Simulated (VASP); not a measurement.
# BaMg2 (P6_3/mmc) in VASP: single point with r2SCAN

Aim: the single point of BaMg2 with r2SCAN.

All numbers are computed with VASP 6.6.1; they aren't measurements. Logs are shortened: lines on timing, memory, paths and dates and some standing lists are left out, and cuts for length are marked.

### 1 The cell of the first run

It takes space group P6_3/mmc (No. 194, hexagonal). Conventional cell: a = 6.637 Å, b = 6.637 Å, c = 10.485 Å, α = 90.00°, β = 90.00°, γ = 120.00°. Within 5.0 Å of Ba (site symmetry 3m) lie 12 Mg at 3.77 to 3.89 Å and 4 Ba at 4.01 to 4.07 Å. Mg (site symmetry -3m) has 6 Mg at 3.21 Å and 6 Ba at 3.88 Å within 4.2 Å. Mg (site symmetry mm2) has 6 Mg at 3.20 to 3.44 Å and 6 Ba at 3.77 to 3.89 Å within 4.2 Å.

### 2 Single point, r2SCAN

Input file POSCAR:

```
BaMg2
1.0
    6.6373057968      0.0000000000      0.0000000000
   -3.3186528984      5.7480754327      0.0000000000
    0.0000000000      0.0000000000     10.4851390700
Ba Mg
4 8
Direct
    0.3333333333      0.6666666667      0.0558588100
    0.6666666667      0.3333333333      0.5558588100
    0.3333333333      0.6666666667      0.4441411900
    0.6666666667      0.3333333333      0.9441411900
    0.0000000000      0.0000000000      0.0000000000
    0.0000000000      0.0000000000      0.5000000000
    0.8395363933      0.6790727867      0.2500000000
    0.1604636067      0.8395363933      0.7500000000
    0.3209272133      0.1604636067      0.2500000000
    0.1604636067      0.3209272133      0.7500000000
    0.8395363933      0.1604636067      0.2500000000
    0.6790727867      0.8395363933      0.7500000000
```

Input file INCAR.step1:

```
SYSTEM = BaMg2
PREC = Accurate
ENCUT = 520
ISMEAR = -1
SIGMA = 0.1
LREAL = .False.
LASPH = .True.
NELM = 80
NBANDS = 40
GGA = PE
ALGO = Normal
EDIFF = 1E-4
LWAVE = .True.
LCHARG = .False.
```

Input file INCAR.step2:

```
SYSTEM = BaMg2
PREC = Accurate
ENCUT = 520
EDIFF = 1E-6
ISMEAR = -1
SIGMA = 0.1
LREAL = .False.
LASPH = .True.
NELM = 80
ALGO = Normal
ISIF = 2
LWAVE = .False.
LCHARG = .False.
METAGGA = R2SCAN
LMIXTAU = .True.
NBANDS = 40
ISTART = 1
```

Input file KPOINTS:

```
Automatic mesh
0
Gamma
  6 6 4
  0 0 0
```

Potentials or basis: VASP PAW PBE potentials, release 64 (Ba_sv, Mg).

Launch:

```bash
cat potpaw_PBE.64/Ba_sv/POTCAR potpaw_PBE.64/Mg/POTCAR > POTCAR
cp INCAR.step1 INCAR
mpirun -np 1 vasp_std > vasp.out
cp INCAR.step2 INCAR
mpirun -np 1 vasp_std > vasp.out
```

OUTCAR:

```text
SYSTEM = BaMg2
   PREC = Accurate
   ENCUT = 520
   EDIFF = 1E-6
   ISMEAR = -1
   LREAL = .False.
   LASPH = .True.
   NELM = 80
   ISIF = 2
   METAGGA = R2SCAN
   ISTART = 1

 ion  position               nearest neighbor table
   1  0.333  0.667  0.056-   8 3.77  10 3.77  12 3.77   5 3.88   5 3.88   5 3.88  11 3.89   9 3.89
                             9 3.89  11 3.89   7 3.89   7 3.89   4 4.01   4 4.01   4 4.01   3 4.07
   2  0.667  0.333  0.556-  11 3.77   7 3.77   9 3.77   6 3.88   6 3.88   6 3.88   8 3.89  12 3.89
                            12 3.89   8 3.89  10 3.89  10 3.89   3 4.01   3 4.01   3 4.01   4 4.07
   3  0.333  0.667  0.444-   8 3.77  10 3.77  12 3.77   6 3.88   6 3.88   6 3.88  11 3.89   9 3.89
                             9 3.89  11 3.89   7 3.89   7 3.89   2 4.01   2 4.01   2 4.01   1 4.07
   4  0.667  0.333  0.944-  11 3.77   7 3.77   9 3.77   5 3.88   5 3.88   5 3.88   8 3.89  12 3.89
                            12 3.89   8 3.89  10 3.89  10 3.89   1 4.01   1 4.01   1 4.01   2 4.07
   5  0.000  0.000  0.000-   7 3.21  10 3.21   9 3.21  12 3.21  11 3.21   8 3.21   1 3.88   4 3.88
                             1 3.88   4 3.88   4 3.88   1 3.88
   6  0.000  0.000  0.500-   7 3.21  10 3.21   9 3.21  12 3.21  11 3.21   8 3.21   2 3.88   3 3.88
                             3 3.88   2 3.88   2 3.88   3 3.88
   7  0.840  0.679  0.250-   9 3.20  11 3.20   5 3.21   6 3.21  11 3.44   9 3.44   2 3.77   4 3.77
                             3 3.89   1 3.89   3 3.89   1 3.89
   8  0.160  0.840  0.750-  10 3.20  12 3.20   5 3.21   6 3.21  10 3.44  12 3.44   3 3.77   1 3.77
                             4 3.89   2 3.89   2 3.89   4 3.89
   9  0.321  0.160  0.250-   7 3.20  11 3.20   5 3.21   6 3.21   7 3.44  11 3.44   2 3.77   4 3.77
                             1 3.89   3 3.89   3 3.89   1 3.89
  10  0.160  0.321  0.750-   8 3.20  12 3.20   5 3.21   6 3.21  12 3.44   8 3.44   1 3.77   3 3.77
                             2 3.89   4 3.89   4 3.89   2 3.89
  11  0.840  0.160  0.250-   7 3.20   9 3.20   5 3.21   6 3.21   7 3.44   9 3.44   4 3.77   2 3.77
                             1 3.89   3 3.89   3 3.89   1 3.89
  12  0.679  0.840  0.750-  10 3.20   8 3.20   5 3.21   6 3.21  10 3.44   8 3.44   1 3.77   3 3.77
                             2 3.89   4 3.89   2 3.89   4 3.89

  LATTYP: Found a hexagonal cell.
 ALAT       =     6.6373057968
 C/A-ratio  =     1.5797281896

  Lattice vectors:

 A1 = (   6.6373057968,   0.0000000000,   0.0000000000)
 A2 = (  -3.3186528984,   5.7480754327,   0.0000000000)
 A3 = (   0.0000000000,   0.0000000000,  10.4851390700)

Analysis of symmetry for initial positions (statically):
=====================================================================
 Subroutine PRICEL returns:
 Original cell was already a primitive cell.

 Routine SETGRP: Setting up the symmetry group for a
 hexagonal supercell.

 Subroutine GETGRP returns: Found 24 space group operations
 (whereof 12 operations were pure point group operations)
 out of a pool of 24 trial point group operations.

The static configuration has the point symmetry D_3d.
 The point group associated with its full space group is D_6h.

Analysis of symmetry for dynamics (positions and initial velocities):
=====================================================================
 Subroutine PRICEL returns:
 Original cell was already a primitive cell.

 Routine SETGRP: Setting up the symmetry group for a
 hexagonal supercell.

 Subroutine GETGRP returns: Found 24 space group operations
 (whereof 12 operations were pure point group operations)
 out of a pool of 24 trial point group operations.

The dynamic configuration has the point symmetry D_3d.
 The point group associated with its full space group is D_6h.

 Subroutine INISYM returns: Found 24 space group operations
 (whereof 12 operations are pure point group operations),
 and found     1 'primitive' translations

----------------------------------------------------------------------------------------

                                     Primitive cell

  volume of cell :     400.0262

  direct lattice vectors                    reciprocal lattice vectors
     6.637305797  0.000000000  0.000000000     0.150663542  0.086985636  0.000000000
    -3.318652898  5.748075433  0.000000000     0.000000000  0.173971273  0.000000000
     0.000000000  0.000000000 10.485139070     0.000000000  0.000000000  0.095373079

  length of vectors
     6.637305797  6.637305797 10.485139070     0.173971273  0.173971273  0.095373079

  position of ions in fractional coordinates (direct lattice)
     0.333333333  0.666666667  0.055858810
     0.666666667  0.333333333  0.555858810
     0.333333333  0.666666667  0.444141190
[... 41 lines left out ...]
     0.028995212  0.028995212  0.023843270

  Shift w.r.t. Gamma in fractional coordinates (k-lattice)
     0.000000000  0.000000000  0.000000000

 Subroutine IBZKPT returns following result:
 ===========================================

 Found     21 irreducible k-points:

 Following reciprocal coordinates:
            Coordinates               Weight
  0.000000  0.000000  0.000000      1.000000
  0.166667  0.000000  0.000000      6.000000
  0.333333  0.000000  0.000000      6.000000
  0.500000  0.000000  0.000000      3.000000
  0.166667  0.166667  0.000000      6.000000
  0.333333  0.166667  0.000000     12.000000
[... 13 lines left out ...]
  0.333333  0.166667  0.500000     12.000000
  0.333333  0.333333  0.500000      2.000000
   k-points           NKPTS =     21   k-points in BZ     NKDIM =     21   number of bands    NBANDS=     40
   number of dos      NEDOS =    301   number of ions     NIONS =     12
   total plane-waves  NPLWV = 200000
   dimension x,y,z NGX =    50 NGY =   50 NGZ =   80
   dimension x,y,z NGXF=   100 NGYF=  100 NGZF=  160
   ions per type =               4   8
   NGX,Y,Z   is equivalent  to a cutoff of  12.52, 12.52, 12.68 a.u.
   NGXF,Y,Z  is equivalent  to a cutoff of  25.05, 25.05, 25.37 a.u.
 SYSTEM =  BaMg2
   PREC   = accura    normal or accurate (medium, high low for compatibility)
   ISTART =      1    job   : 0-new  1-cont  2-samecut
   ICHARG =      0    charge: 1-file 2-atom 10-const
   ISPIN  =      1    spin polarized calculation?
   LNONCOLLINEAR =      F non collinear calculations
   LSORBIT =      F    spin-orbit coupling
   LASPH  =      T    aspherical Exc in radial PAW
   ENCUT  =  520.0 eV  38.22 Ry    6.18 a.u.  12.34 12.34 19.50*2*pi/ulx,y,z
   NELM   =     80;   NELMIN=  2; NELMDL=  0     # of ELM steps
   EDIFF  = 0.1E-05   stopping-criterion for ELM
   LREAL  =      F    real-space projection
   EDIFFG = 0.1E-04   stopping-criterion for IOM
   NSW    =      0    number of steps for IOM
   IBRION =     -1    ionic relax: 0-MD 1-quasi-New 2-CG
   NFREE  =      0    steps in history (QN), initial steepest desc. (CG)
   ISIF   =      2    stress and relaxation
   ISYM   =      2    0-nonsym 1-usesym 2-fastsym
   POTIM  = 0.5000    time-step for ionic-motion
   TEBEG  =    0.0;   TEEND  =   0.0 temperature during run
   PSTRESS=    0.0 pullay stress
   NELECT =      56.0000    total number of electrons
   NUPDOWN=      -1.0000    fix difference up-down
   EMIN   =  10.00;   EMAX   =-10.00  energy-range for DOS
   EFERMI =   0.00;   METHOD = LEGACY
   ISMEAR =    -1;   SIGMA  =   0.10  broadening in eV -4-tet -1-fermi 0-gaus
   EFERMI_NEDOS =   21; number of points for ismear=-14 and -15
   IALGO  =     38    algorithm
   IMIX   =      4    mixing-type and parameters
     AMIX     =   0.40;   BMIX     =  1.00
     AMIX_MAG =   1.60;   BMIX_MAG =  1.00
  volume/ion in A,a.u.               =      33.34       224.96
  Fermi-wavevector in a.u.,A,eV,Ry     =   0.850044  1.606350  9.831224  0.722575
  Thomas-Fermi vector in A             =   1.965960
   LORBIT       =      0    0 simple, 1 ext, 2 COOP (PROOUT), +10 PAW based schemes
   METAGGA = R2SCAN    functional components
   LHFCALC =     F    Hartree Fock is set to
   AEXX    =    0.0000 exact exchange contribution
   IVDW    =     0    specifies the selected vdW correction
   LEPSILON=     F    determine dielectric tensor
   LRPA    =     F    only Hartree local field effects (RPA)
 non-spin polarized calculation
  energy-cutoff  :      520.00
  volume of cell :      400.03
 maximum number of plane-waves:     10826
 NGX is ok and might be reduce to    50
   NGX = 25   NGY = 25   NGZ = 39

 number of electron      56.0000004 magnetization

 Free energy of the ion-electron system (eV)
  ---------------------------------------------------
  ext. energy  EPLUGINS =         0.00000000
  ---------------------------------------------------
  free energy    TOTEN  =      -140.11131112 eV

  energy without entropy =     -139.81293326  energy(sigma->0) =     -139.96212219

 E-fermi :   2.2902     XC(G=0):  -8.6915

 val. band max:        2.2890425218   @ k =   0.1667   0.1667   0.2500
 cond. band min:       2.3001435882   @ k =   0.1667   0.0000   0.2500
 fundamental gap:      0.0111010664
 Fermi energy:         2.2901556355

 k-point     1 :       0.0000    0.0000    0.0000
  band No.  band energies     occupation
      1     -27.1503      2.00000
      2     -27.1282      2.00000
      3     -27.0700      2.00000
      4     -27.0479      2.00000
      5     -12.1468      2.00000
      6     -12.1468      2.00000
[... 892 lines left out ...]
     39       4.5186      0.00000
     40       4.5186      0.00000

------------------------ aborting loop because EDIFF is reached ----------------------------------------

  FORCE on cell =-STRESS in cart. coord.  units (eV):
  Direction    XX          YY          ZZ          XY          YZ          ZX
  --------------------------------------------------------------------------------------
  -------------------------------------------------------------------------------------
  Total        1.2134820      1.2134820      1.1942229      0.0000000      0.0000000      0.0000000
  in kB        4.8602144      4.8602144      4.7830785      0.0000000      0.0000000      0.0000000
  external PRESSURE =       4.8345024 kB  Pullay stress =       0.0000000 kB

 VOLUME and BASIS-vectors are now :
 -----------------------------------------------------------------------------
  energy-cutoff  :      520.00
  volume of cell :      400.03
      direct lattice vectors                 reciprocal lattice vectors
     6.637305797  0.000000000  0.000000000     0.150663542  0.086985636  0.000000000
    -3.318652898  5.748075433  0.000000000     0.000000000  0.173971273  0.000000000
     0.000000000  0.000000000 10.485139070     0.000000000  0.000000000  0.095373079

 POSITION                                       TOTAL-FORCE (eV/Angst)
 -----------------------------------------------------------------------------------
     -0.00000      3.83205      0.58569         0.000000     -0.000000      0.005449
      3.31865      1.91603      5.82826         0.000000     -0.000000      0.005449
     -0.00000      3.83205      4.65688         0.000000     -0.000000     -0.005449
      3.31865      1.91603      9.89945         0.000000     -0.000000     -0.005449
      0.00000      0.00000      0.00000         0.000000     -0.000000      0.000000
      0.00000      0.00000      5.24257         0.000000     -0.000000      0.000000
      3.31865      3.90336      2.62128         0.000000      0.008848      0.000000
     -1.72108      4.82572      7.86385        -0.007663      0.004424     -0.000000
      1.59757      0.92236      2.62128        -0.007663     -0.004424      0.000000
      0.00000      1.84471      7.86385         0.000000     -0.008848     -0.000000
      5.03974      0.92236      2.62128         0.007663     -0.004424     -0.000000
      1.72108      4.82572      7.86385         0.007663      0.004424      0.000000
 -----------------------------------------------------------------------------------
    total drift:                               -0.000000      0.000000     -0.000000

  FREE ENERGIE OF THE ION-ELECTRON SYSTEM (eV)
  ---------------------------------------------------
  free  energy   TOTEN  =      -140.1113111187 eV

  energy  without entropy=     -139.8129332563  energy(sigma->0) =     -139.96212219
```

Wall time 57 min (1 thread of Intel Xeon 8259CL, shared host); peak memory 0.65 GiB.

What came out:

| Property | Result |
| --- | --- |
| Free energy | -140.1113 eV |
| Pressure | 0.5 GPa |
| Largest force | 0.009 eV/Å |
| Band gap on the k mesh | zero (bands 28 and 29 overlap by 0.83 eV) |

Forces in eV/Å, atoms in the order of the input:
```
Ba   0.000  0.000  0.005
Ba   0.000  0.000  0.005
Ba   0.000  0.000 -0.005
Ba   0.000  0.000 -0.005
Mg   0.000  0.000  0.000
Mg   0.000  0.000  0.000
Mg   0.000  0.009  0.000
Mg  -0.008  0.004  0.000
Mg  -0.008 -0.004  0.000
Mg   0.000 -0.009  0.000
Mg   0.008 -0.004  0.000
Mg   0.008  0.004  0.000
```

Caveat: the PAW data sets were made with another functional, which shifts forces and pressure a little; spin-orbit coupling is left out, which moves the levels of the heavy elements.
